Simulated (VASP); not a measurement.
# TlBi2 (P6/mmm) in VASP: notebook

TlBi2 is run at these levels: PBEsol; tasks: single point.

Everything below comes from runs of VASP 6.6.1. Logs are shortened: lines on timing, memory, paths and dates and some standing lists are left out, and cuts for length are marked.

## Step 1: The cell of the first run

The structure is hexagonal, space group P6/mmm (No. 191). The conventional cell has a = 5.709 Å, b = 5.709 Å, c = 3.394 Å, α = 90.00°, β = 90.00°, γ = 120.00°. Tl (site symmetry 6/mmm) has 2 Tl at 3.39 Å and 12 Bi at 3.71 Å within 4.5 Å. Bi (site symmetry -6m2) has 5 Bi at 3.30 to 3.39 Å and 6 Tl at 3.71 Å within 4.3 Å.

## Step 2: Single point, PBEsol

The input, INCAR:

```
SYSTEM = TlBi2
PREC     = Accurate       ! precision mode
ENCUT    = 520            ! plane-wave cutoff, eV
EDIFF    = 1E-6           ! SCF threshold, eV
ISMEAR   = 0              ! smearing method
SIGMA    = 0.3            ! smearing width, eV
LREAL    = .False.        ! projectors in reciprocal space
LASPH    = .True.         ! aspherical terms in the spheres
NELM     = 60             ! most SCF steps
ALGO     = Normal         ! electronic algorithm
ISIF     = 2              ! what is computed and relaxed
LWAVE    = .False.        ! write WAVECAR
LCHARG   = .False.        ! write CHGCAR
GGA      = PS             ! functional
NBANDS   = 28             ! bands
```

The input, KPOINTS:

```
regular mesh
0
Gamma
  7 7 10
  0 0 0
```

The input, POSCAR:

```
TlBi2
1.0
    5.7086645000      0.0000000000      0.0000000000
   -2.8543322500      4.9438484800      0.0000000000
    0.0000000000      0.0000000000      3.3937555800
Tl Bi
1 2
Direct
    0.0000000000      0.0000000000      0.0000000000
    0.6666666706      0.3333333306      0.5000000000
    0.3333333294      0.6666666694      0.5000000000
```

Potentials or basis: VASP PAW PBE potentials, release 64 (Tl_d, Bi_d).

Command:

```bash
> cat potpaw_PBE.64/Tl_d/POTCAR potpaw_PBE.64/Bi_d/POTCAR > POTCAR
> mpirun -np 1 vasp_std > vasp.out
```

OUTCAR:

```text
SYSTEM = TlBi2
   PREC = Accurate
   ENCUT = 520
   EDIFF = 1E-6
   ISMEAR = 0
   LREAL = .False.
   LASPH = .True.
   NELM = 60
   ISIF = 2
   GGA = PS

 ion  position               nearest neighbor table
   1  0.000  0.000  0.000-   2 3.71   3 3.71   2 3.71   3 3.71   3 3.71   3 3.71   2 3.71   2 3.71
                             2 3.71   2 3.71   3 3.71   3 3.71
   2  0.667  0.333  0.500-   3 3.30   3 3.30   3 3.30   1 3.71   1 3.71   1 3.71   1 3.71   1 3.71
                             1 3.71
   3  0.333  0.667  0.500-   2 3.30   2 3.30   2 3.30   1 3.71   1 3.71   1 3.71   1 3.71   1 3.71
                             1 3.71

  LATTYP: Found a hexagonal cell.
 ALAT       =     5.7086645000
 C/A-ratio  =     0.5944920357

  Lattice vectors:

 A1 = (   5.7086645000,   0.0000000000,   0.0000000000)
 A2 = (  -2.8543322500,   4.9438484800,   0.0000000000)
 A3 = (   0.0000000000,   0.0000000000,   3.3937555800)

Analysis of symmetry for initial positions (statically):
=====================================================================
 Subroutine PRICEL returns:
 Original cell was already a primitive cell.

 Routine SETGRP: Setting up the symmetry group for a
 hexagonal supercell.

 Subroutine GETGRP returns: Found 24 space group operations
 (whereof 24 operations were pure point group operations)
 out of a pool of 24 trial point group operations.

The static configuration has the point symmetry D_6h.

Analysis of symmetry for dynamics (positions and initial velocities):
=====================================================================
 Subroutine PRICEL returns:
 Original cell was already a primitive cell.

 Routine SETGRP: Setting up the symmetry group for a
 hexagonal supercell.

 Subroutine GETGRP returns: Found 24 space group operations
 (whereof 24 operations were pure point group operations)
 out of a pool of 24 trial point group operations.

The dynamic configuration has the point symmetry D_6h.

 Subroutine INISYM returns: Found 24 space group operations
 (whereof 24 operations are pure point group operations),
 and found     1 'primitive' translations

----------------------------------------------------------------------------------------

                                     Primitive cell

  volume of cell :      95.7812

  direct lattice vectors                    reciprocal lattice vectors
     5.708664500  0.000000000  0.000000000     0.175172319  0.101135786  0.000000000
    -2.854332250  4.943848480  0.000000000     0.000000000  0.202271571  0.000000000
     0.000000000  0.000000000  3.393755580     0.000000000  0.000000000  0.294658816

  length of vectors
     5.708664500  5.708664501  3.393755580     0.202271571  0.202271571  0.294658816

  position of ions in fractional coordinates (direct lattice)
     0.000000000  0.000000000  0.000000000
     0.666666671  0.333333331  0.500000000
     0.333333329  0.666666669  0.500000000

  ion indices of the primitive-cell ions
   primitive index   ion index
                 1           1
                 2           2
                 3           3

----------------------------------------------------------------------------------------

 KPOINTS: regular mesh

Automatic generation of k-mesh.
 Grid dimensions read from file:
 generate k-points for:    7    7   10

 Generating k-lattice:

  Cartesian coordinates                     Fractional coordinates (reciprocal lattice)
     0.025024617  0.014447969  0.000000000     0.142857143  0.000000000  0.000000000
     0.000000000  0.028895939  0.000000000     0.000000000  0.142857143  0.000000000
     0.000000000  0.000000000  0.029465882     0.000000000  0.000000000  0.100000000

  Length of vectors
     0.028895939  0.028895939  0.029465882

  Shift w.r.t. Gamma in fractional coordinates (k-lattice)
     0.000000000  0.000000000  0.000000000

 Subroutine IBZKPT returns following result:
 ===========================================

 Found     48 irreducible k-points:

 Following reciprocal coordinates:
            Coordinates               Weight
  0.000000  0.000000  0.000000      1.000000
  0.142857  0.000000  0.000000      6.000000
  0.285714  0.000000  0.000000      6.000000
  0.428571  0.000000  0.000000      6.000000
  0.142857  0.142857  0.000000      6.000000
  0.285714  0.142857  0.000000     12.000000
[... 16 lines left out ...]
  0.428571  0.142857  0.200000     12.000000
  0.285714  0.285714  0.200000     12.000000
 [... further k-points ...]
   k-points           NKPTS =     48   k-points in BZ     NKDIM =     48   number of bands    NBANDS=     28
   number of dos      NEDOS =    301   number of ions     NIONS =      3
   total plane-waves  NPLWV =  49392
   dimension x,y,z NGX =    42 NGY =   42 NGZ =   28
   dimension x,y,z NGXF=    84 NGYF=   84 NGZF=   56
   ions per type =               1   2
   NGX,Y,Z   is equivalent  to a cutoff of  12.23, 12.23, 13.72 a.u.
   NGXF,Y,Z  is equivalent  to a cutoff of  24.46, 24.46, 27.43 a.u.
 SYSTEM =  TlBi2
   PREC   = accura    normal or accurate (medium, high low for compatibility)
   ISTART =      0    job   : 0-new  1-cont  2-samecut
   ICHARG =      2    charge: 1-file 2-atom 10-const
   ISPIN  =      1    spin polarized calculation?
   LNONCOLLINEAR =      F non collinear calculations
   LSORBIT =      F    spin-orbit coupling
   LASPH  =      T    aspherical Exc in radial PAW
   ENCUT  =  520.0 eV  38.22 Ry    6.18 a.u.  10.61 10.61  6.31*2*pi/ulx,y,z
   NELM   =     60;   NELMIN=  2; NELMDL= -5     # of ELM steps
   EDIFF  = 0.1E-05   stopping-criterion for ELM
   LREAL  =      F    real-space projection
   EDIFFG = 0.1E-04   stopping-criterion for IOM
   NSW    =      0    number of steps for IOM
   IBRION =     -1    ionic relax: 0-MD 1-quasi-New 2-CG
   NFREE  =      0    steps in history (QN), initial steepest desc. (CG)
   ISIF   =      2    stress and relaxation
   ISYM   =      2    0-nonsym 1-usesym 2-fastsym
   POTIM  = 0.5000    time-step for ionic-motion
   TEBEG  =    0.0;   TEEND  =   0.0 temperature during run
   PSTRESS=    0.0 pullay stress
   NELECT =      43.0000    total number of electrons
   NUPDOWN=      -1.0000    fix difference up-down
   EMIN   =  10.00;   EMAX   =-10.00  energy-range for DOS
   EFERMI =   0.00;   METHOD = LEGACY
   ISMEAR =     0;   SIGMA  =   0.30  broadening in eV -4-tet -1-fermi 0-gaus
   EFERMI_NEDOS =   21; number of points for ismear=-14 and -15
   IALGO  =     38    algorithm
   IMIX   =      4    mixing-type and parameters
     AMIX     =   0.40;   BMIX     =  1.00
     AMIX_MAG =   1.60;   BMIX_MAG =  1.00
  volume/ion in A,a.u.               =      31.93       215.45
  Fermi-wavevector in a.u.,A,eV,Ry     =   1.253538  2.368844 21.379624  1.571358
  Thomas-Fermi vector in A             =   2.387386
   LORBIT       =      0    0 simple, 1 ext, 2 COOP (PROOUT), +10 PAW based schemes
   GGA     = PS    functional components
   LHFCALC =     F    Hartree Fock is set to
   AEXX    =    0.0000 exact exchange contribution
   IVDW    =     0    specifies the selected vdW correction
   LEPSILON=     F    determine dielectric tensor
   LRPA    =     F    only Hartree local field effects (RPA)
 non-spin polarized calculation
 Gauss-broadening in eV      SIGMA  =   0.30
  energy-cutoff  :      520.00
  volume of cell :       95.78
 maximum number of plane-waves:      2641
   NGX = 21   NGY = 21   NGZ = 13

 number of electron      42.9999997 magnetization

 Free energy of the ion-electron system (eV)
  ---------------------------------------------------
  ext. energy  EPLUGINS =         0.00000000
  ---------------------------------------------------
  free energy    TOTEN  =       -11.34839341 eV

  energy without entropy =      -11.28449373  energy(sigma->0) =      -11.31644357

 E-fermi :   6.7356     XC(G=0): -10.1349

 val. band max:        6.7198184393   @ k =   0.1429   0.0000   0.2000
 cond. band min:       6.7519152303   @ k =   0.1429   0.0000   0.3000
 fundamental gap:      0.0320967910
 Fermi energy:         6.7356090019

 k-point     1 :       0.0000    0.0000    0.0000
  band No.  band energies     occupation
      1     -16.1547      2.00000
      2     -16.0815      2.00000
      3     -16.0815      2.00000
      4     -16.0550      2.00000
      5     -16.0015      2.00000
      6     -16.0015      2.00000
[... 20 lines left out ...]
     27      13.2852      0.00000
     28      15.4765      0.00000

 k-point     2 :       0.1429    0.0000    0.0000
  band No.  band energies     occupation
      1     -16.1535      2.00000
      2     -16.0967      2.00000
      3     -16.0920      2.00000
      4     -16.0473      2.00000
      5     -16.0022      2.00000
      6     -15.9996      2.00000
[... 20 lines left out ...]
     27      13.3987      0.00000
     28      15.1629      0.00000

 k-point     3 :       0.2857    0.0000    0.0000
  band No.  band energies     occupation
      1     -16.1502      2.00000
      2     -16.1184      2.00000
      3     -16.1098      2.00000
      4     -16.0425      2.00000
      5     -16.0038      2.00000
      6     -15.9947      2.00000
[... 20 lines left out ...]
     27      13.6583      0.00000
     28      14.5502      0.00000

 k-point     4 :       0.4286    0.0000    0.0000
  band No.  band energies     occupation
      1     -16.1450      2.00000
      2     -16.1343      2.00000
      3     -16.1212      2.00000
      4     -16.0418      2.00000
      5     -16.0051      2.00000
      6     -15.9894      2.00000
[... 578 lines left out ...]
     27      11.3590      0.00000
     28      13.9312      0.00000

 k-point    23 :       0.4286    0.1429    0.2000
  band No.  band energies     occupation
      1     -16.1336      2.00000
      2     -16.1071      2.00000
      3     -16.0861      2.00000
      4     -16.0300      2.00000
      5     -16.0081      2.00000
      6     -15.9903      2.00000
[... 20 lines left out ...]
     27      11.1691      0.00000
     28      13.7060      0.00000

 k-point    24 :       0.2857    0.2857    0.2000
  band No.  band energies     occupation
      1     -16.1391      2.00000
      2     -16.0980      2.00000
      3     -16.0909      2.00000
      4     -16.0309      2.00000
      5     -16.0038      2.00000
      6     -15.9921      2.00000
[... 20 lines left out ...]
     27      11.3982      0.00000
     28      14.7529      0.00000

 [... further k-points ...]

------------------------ aborting loop because EDIFF is reached ----------------------------------------

  FORCE on cell =-STRESS in cart. coord.  units (eV):
  Direction    XX          YY          ZZ          XY          YZ          ZX
  --------------------------------------------------------------------------------------
  -------------------------------------------------------------------------------------
  Total       -1.1295347     -1.1295347     -0.9525972     -0.0000000      0.0000000      0.0000000
  in kB      -18.8942624    -18.8942624    -15.9345440     -0.0000000      0.0000000      0.0000000
  external PRESSURE =     -17.9076896 kB  Pullay stress =       0.0000000 kB

 VOLUME and BASIS-vectors are now :
 -----------------------------------------------------------------------------
  energy-cutoff  :      520.00
  volume of cell :       95.78
      direct lattice vectors                 reciprocal lattice vectors
     5.708664500  0.000000000  0.000000000     0.175172319  0.101135786  0.000000000
    -2.854332250  4.943848480  0.000000000     0.000000000  0.202271571  0.000000000
     0.000000000  0.000000000  3.393755580     0.000000000  0.000000000  0.294658816

 POSITION                                       TOTAL-FORCE (eV/Angst)
 -----------------------------------------------------------------------------------
      0.00000      0.00000      0.00000         0.000000      0.000000     -0.000000
      2.85433      1.64795      1.69688        -0.000000      0.000000      0.000000
     -0.00000      3.29590      1.69688         0.000000     -0.000000     -0.000000
 -----------------------------------------------------------------------------------
    total drift:                                0.000000     -0.000000     -0.000000

  FREE ENERGIE OF THE ION-ELECTRON SYSTEM (eV)
  ---------------------------------------------------
  free  energy   TOTEN  =       -11.3483934114 eV

  energy  without entropy=      -11.2844937284  energy(sigma->0) =      -11.31644357
```

Run time: 46 s. Hardware: 1 thread of Intel Xeon 6975P-C (Granite Rapids), shared host; peak memory 0.28 GiB.

What came out:

| Property | Result |
| --- | --- |
| Free energy | -11.3484 eV |
| Pressure | -1.8 GPa |
| Band gap on the k mesh | zero (an odd number of electrons rules out a gap without spin polarisation) |

Caveat: so wide a smearing shifts energies and pressures; the PAW data sets were made with another functional, which shifts forces and pressure a little; spin-orbit coupling is left out, which moves the levels of the heavy elements.

## Step 3: Single point, PBEsol

The input, INCAR:

```
SYSTEM = TlBi2
ALGO = Normal ; EDIFF = 1E-6
ENCUT = 520 ; GGA = PS
ISIF = 2 ; ISMEAR = 0
LASPH = .TRUE. ; LCHARG = .FALSE.
LREAL = .FALSE. ; LWAVE = .FALSE.
NBANDS = 28 ; NELM = 60
PREC = Accurate ; SIGMA = 0.2
```

The input, KPOINTS:

```
k-points
0
G
  7 7 10
  0 0 0
```

POSCAR is that of step 2.

Potentials or basis: VASP PAW PBE potentials, release 64 (Tl_d, Bi_d).

Command:

```bash
> cat potpaw_PBE.64/Tl_d/POTCAR potpaw_PBE.64/Bi_d/POTCAR > POTCAR
> mpirun -np 1 vasp_std > vasp.out
```

Run time: 44 s. Hardware: 1 thread of Intel Xeon 6975P-C (Granite Rapids), shared host; peak memory 0.28 GiB.

It converged, with:

```yaml
Free_energy: -11.3303 eV
Pressure: -1.8 GPa
Band_gap_on_the_k_mesh: zero (an odd number of electrons rules out a gap without spin polarisation)
```

Stress tensor (GPa, compression positive):
```
-1.95  0.00  0.00
 0.00 -1.95  0.00
 0.00  0.00 -1.51
```

Levels at points of the mesh, in eV from the Fermi level:
```
           k point  band 20  band 21  band 22  band 23  band 24  band 25
(0.00, 0.00, 0.00)    -3.13    -1.86    -1.86     2.24     5.37     6.52
(0.00, 0.00, 0.50)    -1.70    -1.69    -1.69    -0.34     1.46     1.46
```

Caveat: the PAW data sets were made with another functional, which shifts forces and pressure a little; spin-orbit coupling is left out, which moves the levels of the heavy elements.

The gap in the log of VASP goes by the Fermi energy; the results here count the filled bands.